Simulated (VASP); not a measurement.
# GW-BSE spectrum of GaAs

Wanted: the lowest vertical excitons of GaAs and its absorption. The cell is of the zinc-blende type, one of the forms listed for this formula. The start is a cell from a database of measured crystal structures.

Method: PBE; plane waves and PAW (Ga_d_GW, As_GW), in the first sound run; inputs show where later runs differ, in VASP 6.6.1.

**Measured values to reproduce.**

“Evidence of valence band perturbations in GaAsN/GaAs(001): A combined variable-angle spectroscopic ellipsometry and modulated photoreflectance investigation” (2008, arxiv:0805.2212) reports for GaAs, zincblende, by modulated photoreflectance, low-field lineshape fit (semi-insulating GaAs(001) reference substrate, 300 K): band gap (direct gap E0 at Gamma from PR) 1.418 ± 0.005 eV.

## (1) Starting point

Symmetry: F-43m, No. 216, cubic system. Conventional cell: a = 5.654 Å, b = 5.654 Å, c = 5.654 Å, α = 90.00°, β = 90.00°, γ = 90.00°. Nearest to Ga lie 4 As at 2.45 Å. Nearest to As lie 4 Ga at 2.45 Å. Farther neighbours are not listed.

## (2) Ground state

The orbitals come from a self-consistent PBE run with a tight EDIFF and a narrow smearing. KPOINTS_OPT adds the bands along a path, which shows whether the mesh holds the band edges.

INCAR reads:

```
SYSTEM = GaAs
PREC = Accurate
ENCUT = 430
EDIFF = 1E-08
NELM = 100
ISMEAR = 0
SIGMA = 0.01
LREAL = .FALSE.
ALGO = Normal
GGA = PE
NBANDS = 15
LORBIT = 11
LWAVE = .TRUE.
LCHARG = .FALSE.
KPAR = 8
```

POSCAR reads:

```
GaAs
1.0
    0.0000000000      2.8268500000      2.8268500000
    2.8268500000      0.0000000000      2.8268500000
    2.8268500000      2.8268500000      0.0000000000
Ga As
1 1
Direct
    0.0000000000      0.0000000000      0.0000000000
    0.2500000000      0.2500000000      0.2500000000
```

KPOINTS reads:

```
Automatic mesh
0
Gamma
6 6 6
0 0 0
```

KPOINTS_OPT reads:

```
Line mode
12
Line-mode
Reciprocal
  0.00000000   0.00000000   0.00000000 GAMMA
  0.50000000   0.00000000   0.50000000 X

  0.50000000   0.00000000   0.50000000 X
  0.50000000   0.25000000   0.75000000 W

  0.50000000   0.25000000   0.75000000 W
  0.37500000   0.37500000   0.75000000 K

  0.37500000   0.37500000   0.75000000 K
  0.00000000   0.00000000   0.00000000 GAMMA

  0.00000000   0.00000000   0.00000000 GAMMA
  0.50000000   0.50000000   0.50000000 L

  0.50000000   0.50000000   0.50000000 L
  0.62500000   0.25000000   0.62500000 U

  0.62500000   0.25000000   0.62500000 U
  0.50000000   0.25000000   0.75000000 W

  0.50000000   0.25000000   0.75000000 W
  0.50000000   0.50000000   0.50000000 L

  0.50000000   0.50000000   0.50000000 L
  0.37500000   0.37500000   0.75000000 K

  0.62500000   0.25000000   0.62500000 U
  0.50000000   0.00000000   0.50000000 X
```

PAW data sets: Ga_d_GW and As_GW (PBE family, release 64).

Started as:

```console
mpirun -np 8 vasp_std
```

The program printed:

```text
[banner, memory and clock lines left out]
running    8 mpi-ranks, on    1 nodes
 distrk:  each k-point on    1 cores,    8 groups
 distr:  one band on    1 cores,    1 groups

 POSCAR found type information on POSCAR GaAs
 POSCAR found :  2 types and       2 ions
|                                                                             |
|           W    W    AA    RRRRR   N    N  II  N    N   GGGG   !!!           |
|           W    W   A  A   R    R  NN   N  II  NN   N  G    G  !!!           |
|           W    W  A    A  R    R  N N  N  II  N N  N  G       !!!           |
|           W WW W  AAAAAA  RRRRR   N  N N  II  N  N N  G  GGG   !            |
|           WW  WW  A    A  R   R   N   NN  II  N   NN  G    G                |
|           W    W  A    A  R    R  N    N  II  N    N   GGGG   !!!           |
|                                                                             |
|     For optimal performance we recommend to set                             |
|       NCORE = 2 up to number-of-cores-per-socket                            |
|     NCORE specifies how many cores store one orbital (NPAR=cpu/NCORE).      |
|     This setting can greatly improve the performance of VASP for DFT.       |
|     The default, NCORE=1 might be grossly inefficient on modern             |
|     multi-core architectures or massively parallel machines. Do your        |
|     Unfortunately you need to use the default for GW and RPA                |
|     calculations (for HF NCORE is supported but not extensively tested      |
|     yet).                                                                   |
|                                                                             |

 LDA part: xc-table for (Slater+PW92), standard interpolation
 POSCAR, INCAR and KPOINTS ok, starting setup
 FFT: planning ... GRIDC
 FFT: planning ... GRID_SOFT
 FFT: planning ... GRID
 WAVECAR not read
 entering main loop
       N       E                     dE             d eps       ncg     rms          rms(c)
DAV:   1     0.115402398357E+03    0.11540E+03   -0.93383E+03   512   0.132E+03
DAV:   2    -0.224592262216E+01   -0.11765E+03   -0.11391E+03   543   0.295E+02
DAV:   3    -0.818092337484E+01   -0.59350E+01   -0.59026E+01   627   0.649E+01
DAV:   4    -0.838792058025E+01   -0.20700E+00   -0.20695E+00   655   0.143E+01
DAV:   5    -0.838999116106E+01   -0.20706E-02   -0.20706E-02   677   0.110E+00    0.415E+00
DAV:   6    -0.823677363923E+01    0.15322E+00   -0.26906E-01   762   0.113E+01    0.240E+00
DAV:   7    -0.821429299616E+01    0.22481E-01   -0.67862E-02   630   0.220E+00    0.772E-01
DAV:   8    -0.821532575406E+01   -0.10328E-02   -0.64507E-03   580   0.532E-01    0.118E-01
DAV:   9    -0.821566409515E+01   -0.33834E-03   -0.94783E-04   586   0.283E-01    0.454E-02
DAV:  10    -0.821579911880E+01   -0.13502E-03   -0.16026E-04   571   0.110E-01    0.844E-03
DAV:  11    -0.821581408911E+01   -0.14970E-04   -0.22273E-05   606   0.510E-02    0.322E-03
DAV:  12    -0.821581423982E+01   -0.15071E-06   -0.10610E-06   633   0.946E-03    0.918E-04
DAV:  13    -0.821581415641E+01    0.83412E-07   -0.93504E-08   630   0.335E-03    0.116E-04
DAV:  14    -0.821581417380E+01   -0.17391E-07   -0.55947E-09   464   0.555E-04    0.436E-05
DAV:  15    -0.821581417525E+01   -0.14461E-08   -0.77794E-10   422   0.333E-04
   1 F= -.82158142E+01 E0= -.82158142E+01  d E =-.338852E-15
 Start KPOINTS_OPT (optional k-point list driver)
k-point batch [1-16\120]
       N       E                     dE             ncg
DAV:   1     0.104369864406E+03   -0.59201E+04      528
DAV:   2    -0.176697899224E+04   -0.18713E+04      487
DAV:   3    -0.187638216572E+04   -0.10940E+03      683
DAV:   4    -0.187984865221E+04   -0.34665E+01      641
DAV:   5    -0.187991145815E+04   -0.62806E-01      698
DAV:   6    -0.187991431798E+04   -0.28598E-02      655
DAV:   7    -0.187991434294E+04   -0.24965E-04      699
DAV:   8    -0.187991434349E+04   -0.55320E-06      718
DAV:   9    -0.187991434350E+04   -0.50918E-08      557
[...]
k-point batch [113-120\120]
       N       E                     dE             ncg
DAV:   1     0.494702251464E+04   -0.48240E+04      264
DAV:   2     0.403462816100E+04   -0.91239E+03      268
DAV:   3     0.398495394208E+04   -0.49674E+02      331
DAV:   4     0.398313747994E+04   -0.18165E+01      367
DAV:   5     0.398312211055E+04   -0.15369E-01      331
DAV:   6     0.398312152583E+04   -0.58472E-03      367
DAV:   7     0.398312152136E+04   -0.44713E-05      331
DAV:   8     0.398312152124E+04   -0.11784E-06      381
DAV:   9     0.398312152124E+04   -0.55434E-09      260
 writing wavefunctions
```

The job ended after 26 s (8 MPI ranks of AMD EPYC 7R43, shared host; peak memory 1.1 GiB).

The logs omit lines about the potential files and the build; timing stands in the text.

Parts of OUTCAR (step 2):

```text
ion  position               nearest neighbor table
   1  0.000  0.000  0.000-   2 2.45   2 2.45   2 2.45   2 2.45
   2  0.250  0.250  0.250-   1 2.45   1 2.45   1 2.45   1 2.45

  LATTYP: Found a face centered cubic cell.
 ALAT       =     5.6537000000

 Subroutine GETGRP returns: Found 24 space group operations
 (whereof 24 operations were pure point group operations)

The static configuration has the point symmetry T_d .

 Found     16 irreducible k-points:

   k-points           NKPTS =     16   k-points in BZ     NKDIM =     16   number of bands    NBANDS=     15

   dimension x,y,z NGX =    28 NGY =   28 NGZ =   28
   dimension x,y,z NGXF=    56 NGYF=   56 NGZF=   56

   ENCUT  =  430.0 eV  31.60 Ry    5.62 a.u.   6.76  6.76  6.76*2*pi/ulx,y,z

   NELECT =      18.0000    total number of electrons

 k-points in reciprocal lattice and weights: Automatic mesh
   0.00000000  0.00000000  0.00000000       0.005
   0.16666667  0.00000000  0.00000000       0.037
   0.33333333  0.00000000  0.00000000       0.037
   0.50000000  0.00000000  0.00000000       0.019
   0.16666667  0.16666667  0.00000000       0.028
   0.33333333  0.16666667  0.00000000       0.111
   0.50000000  0.16666667  0.00000000       0.111
  -0.33333333  0.16666667  0.00000000       0.111
  -0.16666667  0.16666667  0.00000000       0.056
[...]
-0.33333333  0.33333333  0.16666667       0.111
  -0.33333333  0.50000000  0.16666667       0.056

 average (electrostatic) potential at core
       1 -66.4677       2 -50.4037

 E-fermi :   3.9075

 k-point     1 :       0.0000    0.0000    0.0000
  band No.  band energies     occupation
    ...
      5     -10.8823      2.00000
      6      -8.8725      2.00000
      7       3.8563      2.00000
      8       3.8563      2.00000
      9       3.8563      2.00000
     10       4.3623      0.00000
     11       7.5756      0.00000
     12       7.5756      0.00000
     13       7.5756      0.00000
     14      11.4429      0.00000
    ...

 k-point     2 :       0.1667    0.0000    0.0000
  band No.  band energies     occupation
    ...
      5     -10.8824      2.00000
      6      -8.5522      2.00000
      7       1.1406      2.00000
      8       3.4748      2.00000
      9       3.4748      2.00000
     10       5.4794      0.00000
     11       8.1227      0.00000
     12       8.1227      0.00000
     13       8.5306      0.00000
     14      12.7926      0.00000
    ...

 k-point     3 :       0.3333    0.0000    0.0000
  band No.  band energies     occupation
    ...
      5     -10.8806      2.00000
      6      -7.7250      2.00000
      7      -1.5267      2.00000
      8       2.9278      2.00000
      9       2.9279      2.00000
     10       5.0622      0.00000
     11       8.5407      0.00000
     12       8.5407      0.00000
     13      11.0984      0.00000
     14      12.6095      0.00000
    ...

  Total        0.9436579      0.9436579      0.9436579      0.0000000      0.0000000     -0.0000000
  in kB       33.4646965     33.4646965     33.4646965      0.0000000      0.0000000     -0.0000000
  external PRESSURE =      33.4646965 kB  Pullay stress =       0.0000000 kB

  energy-cutoff  :      430.00
  volume of cell :       45.18
      direct lattice vectors                 reciprocal lattice vectors
     0.000000000  2.826850000  2.826850000    -0.176875321  0.176875321  0.176875321
     2.826850000  0.000000000  2.826850000     0.176875321 -0.176875321  0.176875321
     2.826850000  2.826850000  0.000000000     0.176875321  0.176875321 -0.176875321

 POSITION                                       TOTAL-FORCE (eV/Angst)
 -----------------------------------------------------------------------------------
      0.00000      0.00000      0.00000        -0.000000      0.000000      0.000000
      1.41342      1.41342      1.41342         0.000000     -0.000000     -0.000000
 -----------------------------------------------------------------------------------
    total drift:                                0.000015      0.000015      0.000015

  FREE ENERGIE OF THE ION-ELECTRON SYSTEM (eV)
  ---------------------------------------------------
  free  energy   TOTEN  =        -8.2158141752 eV

  energy  without entropy=       -8.2158141752  energy(sigma->0) =       -8.21581418

 total charge
# of ion       s       p       d       tot
------------------------------------------
    1        0.873   0.803   9.948  11.624
    2        1.191   1.577   0.031   2.799
--------------------------------------------------
tot          2.064   2.380   9.979  14.423

[... 3 further parts left out ...]
```

Numbers from this step:

- free energy (TOTEN): -8.216 eV
- Fermi energy: 3.908 eV
- pressure: 3.346 GPa
- least gap on mesh and path: 0.5060 eV
- least direct gap on mesh and path: 0.5060 eV

The highest empty bands on the path are converged less tightly, to about 0.1 eV. The electronic bands at the labelled points (eV, zero at the valence-band top; v1 is the highest filled band, c1 the lowest empty one):

```tsv
point	v3	v2	v1	c1	c2	c3	c4
Γ	0.00	0.00	0.00	0.51	3.72	3.72	3.72
0.45 of the way	-3.72	-1.52	-1.52	2.12	3.32	6.22	6.22
X	-6.82	-2.68	-2.68	1.45	1.65	10.15	10.15
0.45 of the way	-6.75	-3.09	-3.00	2.38	2.58	8.40	8.58
W	-6.64	-3.54	-3.35	4.61	4.71	5.39	6.03
0.45 of the way	-6.63	-3.74	-2.85	3.10	4.71	6.48	6.91
K	-6.64	-3.86	-2.26	1.95	4.63	7.94	8.04
0.45 of the way	-4.90	-2.73	-0.82	2.73	5.00	5.00	5.61
Γ	0.00	0.00	0.00	0.51	3.72	3.72	3.72
0.45 of the way	-3.77	-0.60	-0.60	1.50	4.52	4.52	5.58
L	-6.64	-1.14	-1.14	0.99	4.62	4.62	7.75
0.45 of the way	-6.53	-2.83	-1.56	2.34	4.54	5.65	7.75
U	-6.64	-3.86	-2.26	1.95	4.63	7.94	8.04
0.45 of the way	-6.63	-3.78	-2.71	2.79	4.68	6.77	7.15
W	-6.64	-3.54	-3.35	4.61	4.71	5.39	6.03
0.45 of the way	-6.48	-3.38	-2.08	3.19	4.18	6.43	7.69
L	-6.64	-1.14	-1.14	0.99	4.62	4.62	7.75
0.55 of the way	-6.50	-3.19	-1.70	2.39	4.85	6.04	7.37
K	-6.64	-3.86	-2.26	1.95	4.63	7.94	8.04
jump to U	-6.64	-3.86	-2.26	1.95	4.63	7.94	8.04
0.55 of the way	-6.78	-3.13	-2.59	1.62	2.41	9.31	9.50
X	-6.82	-2.68	-2.68	1.45	1.65	10.15	10.15
```

Of the projections kept (Ga, As), the largest for each band there; the rest of the weight can lie on other orbitals:

```tsv
point	v3	v2	v1	c1	c2	c3	c4
Γ	As 0.74	As 0.74	As 0.74	Ga 0.52	Ga 0.79	Ga 0.79	Ga 0.79
X	Ga 0.75	As 0.61	As 0.61	Ga 0.63	Ga 0.62	Ga 0.56	Ga 0.56
W	Ga 0.77	As 0.63	As 0.56	As 0.57	As 0.74	Ga 0.71	Ga 0.75
K	Ga 0.75	As 0.59	As 0.62	Ga 0.62	As 0.55	Ga 0.58	Ga 0.55
Γ	As 0.74	As 0.74	As 0.74	Ga 0.52	Ga 0.79	Ga 0.79	Ga 0.79
L	Ga 0.63	As 0.66	As 0.66	Ga 0.61	Ga 0.67	Ga 0.67	As 0.57
```

The electronic bands as a text plot (rows in eV, shown from -6.8 to 3.7 only):

```
    3.5 |++         +             +                 +
    3.1 |  +++      +  +
    2.6 |  ++ +           +++++                 +    ++        +
    2.2 |      ++  +    +      +            ++++          ++++
    1.7 | +  ++  ++      +      +   ++     +           +      +++
    1.3 |+     +++               + +  ++  +              +      +
    0.9 |                               ++              +
    0.4 |                         +
    0.0 |*                     *****
   -0.5 |**                   * *   **
   -0.9 |  *                 * * *    ***
   -1.3 | * *              **      *     ***           ****
   -1.8 |    *            *     *           **       *** * **
   -2.2 |  *  **        **    *     *      *  **    *     *  **
   -2.7 |       ***    *     * *            *   *     *        **
   -3.1 |   *      **       *        *           * * *     *   *
   -3.5 |           ****   *                 *   ****       * *
   -4.0 |               ***                   ***            *
   -4.4 |    *                *       *
   -4.8 |                    *
   -5.3 |     *             *          *
   -5.7 |      *           *
   -6.2 |       *         *             *
   -6.6 |        *********               ************************
         Γ       X    W  K        Γ      L     U  W     L   K|U X
```

The cell has a gap of 0.506 eV on mesh and path and a pressure of +3.3 GPa, which holds the misfit of the given cell and coordinates with this functional, and any error of cutoff, mesh and data sets. Spin-orbit coupling is left out, which can shift or reorder these edges.

## (3) Empty bands

The next step needs empty bands that the ground-state run didn't converge, so the Hamiltonian is diagonalised exactly for NBANDS bands, in a single step. LOPTICS writes the k-derivatives of the orbitals (WAVEDER), which give the long-wavelength limit of the screening.

INCAR reads:

```
SYSTEM = GaAs
PREC = Accurate
ENCUT = 430
ISMEAR = 0
SIGMA = 0.01
LREAL = .FALSE.
GGA = PE
NBANDS = 104
ALGO = Exact
NELM = 1
LWAVE = .TRUE.
LCHARG = .FALSE.
LOPTICS = .TRUE.
NEDOS = 1000
CSHIFT = 0.1
```

POSCAR is that of step 2.

KPOINTS is that of step 2.

Started as:

```console
mpirun -np 8 vasp_std
```

The program printed:

```text
[banner, memory and clock lines left out]
running    8 mpi-ranks, on    1 nodes
 distrk:  each k-point on    8 cores,    1 groups
 distr:  one band on    1 cores,    8 groups

 POSCAR found type information on POSCAR GaAs
 POSCAR found :  2 types and       2 ions
 [... a notice as in an earlier step ...]

 LDA part: xc-table for (Slater+PW92), standard interpolation
 found WAVECAR, reading the header
  number of bands has changed, file:    15 present:   104
  trying to continue reading WAVECAR, but it might fail
 POSCAR, INCAR and KPOINTS ok, starting setup
 FFT: planning ... GRIDC
 FFT: planning ... GRID_SOFT
 FFT: planning ... GRID
 reading WAVECAR
 random initialization beyond band           15
 the WAVECAR file was read successfully
 initial charge from wavefunction
 entering main loop
       N       E                     dE             d eps       ncg     rms          rms(c)
DIA:   1    -0.821581417891E+01   -0.82158E+01    0.00000E+00     0   0.000E+00
   1 F= -.82158142E+01 E0= -.82158142E+01  d E =-.650825E-52
 writing wavefunctions
 optical routines
 imaginary and real dielectric function
 recalculating local potential from charge density
 direction            1
 direction            2
 direction            3
```

The job ended after 33 s (8 MPI ranks; peak memory 0.98 GiB; 4.2 min of CPU time).

OUTCAR, selected parts (step 3):

```text
The static configuration has the point symmetry T_d .

 Found     16 irreducible k-points:

   k-points           NKPTS =     16   k-points in BZ     NKDIM =     16   number of bands    NBANDS=    104

   NELECT =      18.0000    total number of electrons

 E-fermi :   3.9615

 k-point     3 :       0.3333    0.0000    0.0000
  band No.  band energies     occupation
    ...
      5     -10.8806      2.00000
      6      -7.7250      2.00000
      7      -1.5267      2.00000
      8       2.9279      2.00000
      9       2.9279      2.00000
     10       5.0622      0.00000
     11       8.5407      0.00000
     12       8.5407      0.00000
     13      11.0984      0.00000
     14      12.6095      0.00000
    ...

 k-point     5 :       0.1667    0.1667    0.0000
  band No.  band energies     occupation
    ...
      5     -10.8789      2.00000
      6      -8.4453      2.00000
      7       1.1444      2.00000
      8       2.8413      2.00000
      9       2.8413      2.00000
     10       6.3609      0.00000
     11       6.9640      0.00000
     12       9.1235      0.00000
     13       9.1235      0.00000
     14      11.3166      0.00000
    ...

  Total        0.9427215      0.9427215      0.9427215      0.0000000      0.0000000      0.0000000
  in kB       33.4314892     33.4314892     33.4314892      0.0000000      0.0000000      0.0000000
  external PRESSURE =      33.4314892 kB  Pullay stress =       0.0000000 kB

 POSITION                                       TOTAL-FORCE (eV/Angst)
 -----------------------------------------------------------------------------------
      0.00000      0.00000      0.00000         0.000000      0.000000      0.000000
      1.41342      1.41342      1.41342        -0.000000     -0.000000     -0.000000
 -----------------------------------------------------------------------------------
    total drift:                                0.000015      0.000015      0.000015

  FREE ENERGIE OF THE ION-ELECTRON SYSTEM (eV)
  ---------------------------------------------------
  free  energy   TOTEN  =        -8.2158141789 eV

  energy  without entropy=       -8.2158141789  energy(sigma->0) =       -8.21581418

 plasma frequency squared (from intraband transitions) (eV^2)
  --------------------------------------------------------------------------------------
       0.000       0.000      -0.000
       0.000       0.000       0.000
       0.000       0.000       0.000

[... 11 parts as in an earlier step ...]

[... 1 further part left out ...]
```

The gap is read on the k-mesh alone, so it is an upper bound where the band edges lie off the mesh.

Numbers from this step:

- gap on the k-mesh: 0.5060 eV
- least direct gap on the k-mesh: 0.5060 eV

WAVECAR now holds 104 bands for 18 electrons. Its independent-particle dielectric tensor has xx, yy, zz = 53.6, 53.6, 53.6 on this mesh, which isn't tested for convergence in mesh or bands and lacks local fields. A value this large is set by the few k points at the smallest gap, and it enters the screening of any GW step.

[end of part 1 of 3]

[Lines on the potential files, build, host, timing and source positions are cut from VASP's logs without a mark.]

[Logs are printed without paths, hosts, clocks, repeated set-up lines and the standing remarks that a program may print on its own settings, such as how far it seeks lower states.]

[Hosts, paths, dates, database ids (printed as entryN), source tags and the programs' standing remarks are cut or masked in the printed files.]

[Pressures printed for these runs are not shown converged in the cutoff: they can be off by several GPa and have the wrong sign.]

[In band tables of VASP the shares of atoms and orbitals are scaled to a sum of 1 inside the atoms' spheres.]
